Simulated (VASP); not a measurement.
# Zn3CdS4 (P-43m) in VASP: single point with PBE

Aim: the single point of Zn3CdS4 with PBE.

Program: VASP 6.6.1. These are calculated values, not measurements. Logs are shortened: lines on timing, memory, paths and dates and some standing lists are left out, and cuts for length are marked.

**1. Starting point**

It takes space group P-43m (No. 215, cubic). Conventional cell: a = 5.511 Å, b = 5.511 Å, c = 5.511 Å, α = 90.00°, β = 90.00°, γ = 90.00°. Zn (site symmetry -42m) is surrounded by 4 S at 2.35 Å. Cd (site symmetry -43m) has 4 S at 2.51 Å as nearest neighbours. S (site symmetry 3m) has 3 Zn at 2.35 Å and 1 Cd at 2.51 Å as nearest neighbours.

The cell comes from a database or a generator and needn't be the stable form of this composition.

**2. Single point, PBE**

Input file INCAR:

```
ALGO     = Normal         # electronic algorithm
EDIFF    = 1E-6           # SCF threshold, eV
ENCUT    = 520            # plane-wave cutoff, eV
GGA      = PE             # functional
ISIF     = 2              # what is computed and relaxed
ISMEAR   = 0              # smearing method
LASPH    = True           # aspherical terms in the spheres
LCHARG   = True           # write CHGCAR
LELF     = True           # ELF
LREAL    = False          # projectors in reciprocal space
LVHAR    = True         
LWAVE    = False          # write WAVECAR
NBANDS   = 46             # bands
NELM     = 100            # most SCF steps
PREC     = Accurate       # precision mode
SIGMA    = 0.01           # smearing width, eV
```

Input file KPOINTS:

```
k-points
0
Gamma
  4 4 4
```

Input file POSCAR:

```
Zn3CdS4
1.0
    5.5110000000      0.0000000000      0.0000000000
    0.0000000000      5.5110000000      0.0000000000
    0.0000000000      0.0000000000      5.5110000000
Zn Cd S
3 1 4
Direct
    0.0000000000      0.5000000000      0.5000000000
    0.5000000000      0.0000000000      0.5000000000
    0.5000000000      0.5000000000      0.0000000000
    0.0000000000      0.0000000000      0.0000000000
    0.2627000000      0.2627000000      0.2627000000
    0.7373000000      0.7373000000      0.2627000000
    0.2627000000      0.7373000000      0.7373000000
    0.7373000000      0.2627000000      0.7373000000
```

Potentials or basis: VASP PAW PBE potentials, release 64 (Zn, Cd, S).

On the command line:

```sh
> cat potpaw_PBE.64/Zn/POTCAR potpaw_PBE.64/Cd/POTCAR potpaw_PBE.64/S/POTCAR > POTCAR
> mpirun -np 1 vasp_std > vasp.out
```

OUTCAR:

```text
EDIFF = 1E-6
   ENCUT = 520
   GGA = PE
   ISIF = 2
   ISMEAR = 0
   LASPH = True
   LREAL = False
   NELM = 100
   PREC = Accurate

 ion  position               nearest neighbor table
   1  0.000  0.500  0.500-   5 2.35   6 2.35   7 2.35   8 2.35
   2  0.500  0.000  0.500-   5 2.35   6 2.35   7 2.35   8 2.35
   3  0.500  0.500  0.000-   5 2.35   6 2.35   7 2.35   8 2.35
   4  0.000  0.000  0.000-   5 2.51   6 2.51   7 2.51   8 2.51
   5  0.263  0.263  0.263-   1 2.35   2 2.35   3 2.35   4 2.51
   6  0.737  0.737  0.263-   1 2.35   2 2.35   3 2.35   4 2.51
   7  0.263  0.737  0.737-   1 2.35   2 2.35   3 2.35   4 2.51
   8  0.737  0.263  0.737-   1 2.35   2 2.35   3 2.35   4 2.51

  LATTYP: Found a simple cubic cell.
 ALAT       =     5.5110000000

  Lattice vectors:

 A1 = (   5.5110000000,   0.0000000000,   0.0000000000)
 A2 = (   0.0000000000,   5.5110000000,   0.0000000000)
 A3 = (   0.0000000000,   0.0000000000,   5.5110000000)

Analysis of symmetry for initial positions (statically):
=====================================================================
 Subroutine PRICEL returns:
 Original cell was already a primitive cell.

 Routine SETGRP: Setting up the symmetry group for a
 simple cubic supercell.

 Subroutine GETGRP returns: Found 24 space group operations
 (whereof 24 operations were pure point group operations)
 out of a pool of 48 trial point group operations.

The static configuration has the point symmetry T_d .

Analysis of symmetry for dynamics (positions and initial velocities):
=====================================================================
 Subroutine PRICEL returns:
 Original cell was already a primitive cell.

 Routine SETGRP: Setting up the symmetry group for a
 simple cubic supercell.

 Subroutine GETGRP returns: Found 24 space group operations
 (whereof 24 operations were pure point group operations)
 out of a pool of 48 trial point group operations.

The dynamic configuration has the point symmetry T_d .

 Subroutine INISYM returns: Found 24 space group operations
 (whereof 24 operations are pure point group operations),
 and found     1 'primitive' translations

----------------------------------------------------------------------------------------

                                     Primitive cell

  volume of cell :     167.3752

  direct lattice vectors                    reciprocal lattice vectors
     5.511000000  0.000000000  0.000000000     0.181455271  0.000000000  0.000000000
     0.000000000  5.511000000  0.000000000     0.000000000  0.181455271  0.000000000
     0.000000000  0.000000000  5.511000000     0.000000000  0.000000000  0.181455271

  length of vectors
     5.511000000  5.511000000  5.511000000     0.181455271  0.181455271  0.181455271

  position of ions in fractional coordinates (direct lattice)
     0.000000000  0.500000000  0.500000000
     0.500000000  0.000000000  0.500000000
     0.500000000  0.500000000  0.000000000
     0.000000000  0.000000000  0.000000000
     0.262700000  0.262700000  0.262700000
     0.737300000  0.737300000  0.262700000
     0.262700000  0.737300000  0.737300000
     0.737300000  0.262700000  0.737300000

  ion indices of the primitive-cell ions
   primitive index   ion index
                 1           1
                 2           2
                 3           3
                 4           4
                 5           5
                 6           6
                 7           7
                 8           8

----------------------------------------------------------------------------------------

 KPOINTS: k-points

Automatic generation of k-mesh.
 Grid dimensions read from file:
 generate k-points for:    4    4    4

 Generating k-lattice:

  Cartesian coordinates                     Fractional coordinates (reciprocal lattice)
     0.045363818  0.000000000  0.000000000     0.250000000  0.000000000  0.000000000
     0.000000000  0.045363818  0.000000000     0.000000000  0.250000000  0.000000000
     0.000000000  0.000000000  0.045363818     0.000000000  0.000000000  0.250000000

  Length of vectors
     0.045363818  0.045363818  0.045363818

  Shift w.r.t. Gamma in fractional coordinates (k-lattice)
     0.000000000  0.000000000  0.000000000

 Subroutine IBZKPT returns following result:
 ===========================================

 Found     10 irreducible k-points:

 Following reciprocal coordinates:
            Coordinates               Weight
  0.000000  0.000000  0.000000      1.000000
  0.250000  0.000000  0.000000      6.000000
  0.500000  0.000000  0.000000      3.000000
  0.250000  0.250000  0.000000     12.000000
  0.500000  0.250000  0.000000     12.000000
  0.500000  0.500000  0.000000      3.000000
  0.250000  0.250000  0.250000      8.000000
  0.500000  0.250000  0.250000     12.000000
  0.500000  0.500000  0.250000      6.000000
  0.500000  0.500000  0.500000      1.000000
   k-points           NKPTS =     10   k-points in BZ     NKDIM =     10   number of bands    NBANDS=     46
   number of dos      NEDOS =    301   number of ions     NIONS =      8
   total plane-waves  NPLWV =  74088
   dimension x,y,z NGX =    42 NGY =   42 NGZ =   42
   dimension x,y,z NGXF=    84 NGYF=   84 NGZF=   84
   ions per type =               3   1   4
   NGX,Y,Z   is equivalent  to a cutoff of  12.67, 12.67, 12.67 a.u.
   NGXF,Y,Z  is equivalent  to a cutoff of  25.34, 25.34, 25.34 a.u.
 SYSTEM =  unknown system
   PREC   = accura    normal or accurate (medium, high low for compatibility)
   ISTART =      0    job   : 0-new  1-cont  2-samecut
   ICHARG =      2    charge: 1-file 2-atom 10-const
   ISPIN  =      1    spin polarized calculation?
   LNONCOLLINEAR =      F non collinear calculations
   LSORBIT =      F    spin-orbit coupling
   LASPH  =      T    aspherical Exc in radial PAW
   ENCUT  =  520.0 eV  38.22 Ry    6.18 a.u.  10.25 10.25 10.25*2*pi/ulx,y,z
   NELM   =    100;   NELMIN=  2; NELMDL= -5     # of ELM steps
   EDIFF  = 0.1E-05   stopping-criterion for ELM
   LREAL  =      F    real-space projection
   EDIFFG = 0.1E-04   stopping-criterion for IOM
   NSW    =      0    number of steps for IOM
   IBRION =     -1    ionic relax: 0-MD 1-quasi-New 2-CG
   NFREE  =      0    steps in history (QN), initial steepest desc. (CG)
   ISIF   =      2    stress and relaxation
   ISYM   =      2    0-nonsym 1-usesym 2-fastsym
   POTIM  = 0.5000    time-step for ionic-motion
   TEBEG  =    0.0;   TEEND  =   0.0 temperature during run
   PSTRESS=    0.0 pullay stress
   NELECT =      72.0000    total number of electrons
   NUPDOWN=      -1.0000    fix difference up-down
   EMIN   =  10.00;   EMAX   =-10.00  energy-range for DOS
   EFERMI =   0.00;   METHOD = LEGACY
   ISMEAR =     0;   SIGMA  =   0.01  broadening in eV -4-tet -1-fermi 0-gaus
   EFERMI_NEDOS =   21; number of points for ismear=-14 and -15
   IALGO  =     38    algorithm
   IMIX   =      4    mixing-type and parameters
     AMIX     =   0.40;   BMIX     =  1.00
     AMIX_MAG =   1.60;   BMIX_MAG =  1.00
  volume/ion in A,a.u.               =      20.92       141.19
  Fermi-wavevector in a.u.,A,eV,Ry     =   1.235820  2.335361 20.779515  1.527251
  Thomas-Fermi vector in A             =   2.370454
   LORBIT       =      0    0 simple, 1 ext, 2 COOP (PROOUT), +10 PAW based schemes
   GGA     = PE    functional components
   LHFCALC =     F    Hartree Fock is set to
   AEXX    =    0.0000 exact exchange contribution
   IVDW    =     0    specifies the selected vdW correction
   LEPSILON=     F    determine dielectric tensor
   LRPA    =     F    only Hartree local field effects (RPA)
 non-spin polarized calculation
 Gauss-broadening in eV      SIGMA  =   0.01
  energy-cutoff  :      520.00
  volume of cell :      167.38
 maximum number of plane-waves:      4632
 NGX is ok and might be reduce to    42
   NGX = 21   NGY = 21   NGZ = 21

 number of electron      72.0000024 magnetization

 Free energy of the ion-electron system (eV)
  ---------------------------------------------------
  ext. energy  EPLUGINS =         0.00000000
  ---------------------------------------------------
  free energy    TOTEN  =       -26.54200462 eV

  energy without entropy =      -26.54200462  energy(sigma->0) =      -26.54200462

 E-fermi :   1.9442     XC(G=0):  -9.5155

 val. band max:        1.8979431671   @ k =   0.0000   0.0000   0.0000
 cond. band min:       3.6847085854   @ k =   0.0000   0.0000   0.0000
 fundamental gap:      1.7867654183
 Fermi energy:         1.9442371774

 k-point     1 :       0.0000    0.0000    0.0000
  band No.  band energies     occupation
      1     -11.0398      2.00000
      2      -9.9666      2.00000
      3      -9.9666      2.00000
      4      -9.9666      2.00000
      5      -5.5249      2.00000
      6      -5.5249      2.00000
[... 38 lines left out ...]
     45       8.3895      0.00000
     46       8.3895      0.00000

 k-point     2 :       0.2500    0.0000    0.0000
  band No.  band energies     occupation
      1     -10.9059      2.00000
      2     -10.1353      2.00000
      3      -9.9658      2.00000
      4      -9.9658      2.00000
      5      -5.6004      2.00000
      6      -5.5177      2.00000
[... 38 lines left out ...]
     45       8.9720      0.00000
     46       8.9720      0.00000

 k-point     3 :       0.5000    0.0000    0.0000
  band No.  band energies     occupation
      1     -10.6397      2.00000
      2     -10.4362      2.00000
      3      -9.9650      2.00000
      4      -9.9650      2.00000
      5      -5.6582      2.00000
      6      -5.5125      2.00000
[... 38 lines left out ...]
     45       9.4748      0.00000
     46       9.4748      0.00000

 k-point     4 :       0.2500    0.2500    0.0000
  band No.  band energies     occupation
      1     -10.7854      2.00000
      2     -10.1223      2.00000
      3     -10.0967      2.00000
      4      -9.9851      2.00000
      5      -5.5946      2.00000
      6      -5.5592      2.00000
[... 38 lines left out ...]
     45       8.7699      0.00000
     46       9.0821      0.00000

 k-point     5 :       0.5000    0.2500    0.0000
  band No.  band energies     occupation
      1     -10.5480      2.00000
      2     -10.3713      2.00000
      3     -10.0667      2.00000
      4     -10.0206      2.00000
      5      -5.6259      2.00000
      6      -5.5465      2.00000
[... 38 lines left out ...]
     45       8.9091      0.00000
     46       9.0205      0.00000

 k-point     6 :       0.5000    0.5000    0.0000
  band No.  band energies     occupation
      1     -10.3583      2.00000
      2     -10.2663      2.00000
      3     -10.2663      2.00000
      4     -10.1162      2.00000
      5      -5.5733      2.00000
      6      -5.5733      2.00000
[... 38 lines left out ...]
     45       8.9280      0.00000
     46       8.9290      0.00000

 k-point     7 :       0.2500    0.2500    0.2500
  band No.  band energies     occupation
      1     -10.6796      2.00000
      2     -10.1183      2.00000
      3     -10.1183      2.00000
      4     -10.0738      2.00000
      5      -5.5964      2.00000
      6      -5.5381      2.00000
[... 38 lines left out ...]
     45       8.9120      0.00000
     46       8.9120      0.00000

 k-point     8 :       0.5000    0.2500    0.2500
  band No.  band energies     occupation
      1     -10.4729      2.00000
      2     -10.3263      2.00000
      3     -10.1144      2.00000
      4     -10.0771      2.00000
      5      -5.5966      2.00000
      6      -5.5516      2.00000
[... 38 lines left out ...]
     45       9.0535      0.00000
     46       9.3773      0.00000

 k-point     9 :       0.5000    0.5000    0.2500
  band No.  band energies     occupation
      1     -10.3173      2.00000
      2     -10.2597      2.00000
      3     -10.2597      2.00000
      4     -10.1379      2.00000
      5      -5.5470      2.00000
      6      -5.5470      2.00000
[... 38 lines left out ...]
     45       8.8968      0.00000
     46       9.2291      0.00000

 k-point    10 :       0.5000    0.5000    0.5000
  band No.  band energies     occupation
      1     -10.2532      2.00000
      2     -10.2532      2.00000
      3     -10.2532      2.00000
      4     -10.1827      2.00000
      5      -5.5195      2.00000
      6      -5.5195      2.00000
[... 38 lines left out ...]
     45       8.9201      0.00000
     46       8.9211      0.00000

------------------------ aborting loop because EDIFF is reached ----------------------------------------

  FORCE on cell =-STRESS in cart. coord.  units (eV):
  Direction    XX          YY          ZZ          XY          YZ          ZX
  --------------------------------------------------------------------------------------
  -------------------------------------------------------------------------------------
  Total        2.2947518      2.2947518      2.2947518      0.0000000      0.0000000      0.0000000
  in kB       21.9662067     21.9662067     21.9662067      0.0000000      0.0000000      0.0000000
  external PRESSURE =      21.9662067 kB  Pullay stress =       0.0000000 kB

 VOLUME and BASIS-vectors are now :
 -----------------------------------------------------------------------------
  energy-cutoff  :      520.00
  volume of cell :      167.38
      direct lattice vectors                 reciprocal lattice vectors
     5.511000000  0.000000000  0.000000000     0.181455271  0.000000000  0.000000000
     0.000000000  5.511000000  0.000000000     0.000000000  0.181455271  0.000000000
     0.000000000  0.000000000  5.511000000     0.000000000  0.000000000  0.181455271

 POSITION                                       TOTAL-FORCE (eV/Angst)
 -----------------------------------------------------------------------------------
      0.00000      2.75550      2.75550         0.000000      0.000000     -0.000000
      2.75550      0.00000      2.75550         0.000000      0.000000     -0.000000
      2.75550      2.75550      0.00000        -0.000000      0.000000     -0.000000
      0.00000      0.00000      0.00000         0.000000      0.000000     -0.000000
      1.44774      1.44774      1.44774        -0.007938     -0.007938     -0.007938
      4.06326      4.06326      1.44774         0.007938      0.007938     -0.007938
      1.44774      4.06326      4.06326        -0.007938      0.007938      0.007938
      4.06326      1.44774      4.06326         0.007938     -0.007938      0.007938
 -----------------------------------------------------------------------------------
    total drift:                               -0.000000     -0.000000     -0.000000

  FREE ENERGIE OF THE ION-ELECTRON SYSTEM (eV)
  ---------------------------------------------------
  free  energy   TOTEN  =       -26.5420046216 eV

  energy  without entropy=      -26.5420046216  energy(sigma->0) =      -26.54200462
```

Wall time 42 s (1 thread of AMD EPYC 9R45 (Zen 5), shared host); peak memory 0.25 GiB.

What came out:

- Free energy: -26.5420 eV
- Pressure: 2.2 GPa
- Largest force: 0.014 eV/Å
- Band gap on the k mesh: 1.79 eV, direct

Forces on the atoms (eV/Å):
```
Zn   0.000  0.000  0.000
Zn   0.000  0.000  0.000
Zn   0.000  0.000  0.000
Cd   0.000  0.000  0.000
S   -0.008 -0.008 -0.008
S    0.008  0.008 -0.008
S   -0.008  0.008  0.008
S    0.008 -0.008  0.008
```

Levels at points of the mesh, in eV from the valence-band top:
```csv
k point,band 32,band 33,band 34,band 35,band 36,band 37,band 38,band 39,band 40,band 41
"(0.00, 0.00, 0.00)",-2.09,-2.09,0.00,0.00,0.00,1.79,3.48,3.48,3.48,3.84
"(0.50, 0.00, 0.00)",-2.37,-1.30,-1.30,-0.98,-0.98,4.14,4.16,4.64,4.72,5.61
"(0.50, 0.50, 0.00)",-2.27,-1.19,-0.79,-0.72,-0.72,4.52,4.52,4.56,5.12,6.06
"(0.50, 0.50, 0.50)",-0.86,-0.86,-0.62,-0.62,-0.62,3.16,3.16,3.16,3.30,6.68
```

A hybrid or GW would open this gap; PBE tends to underestimate it.
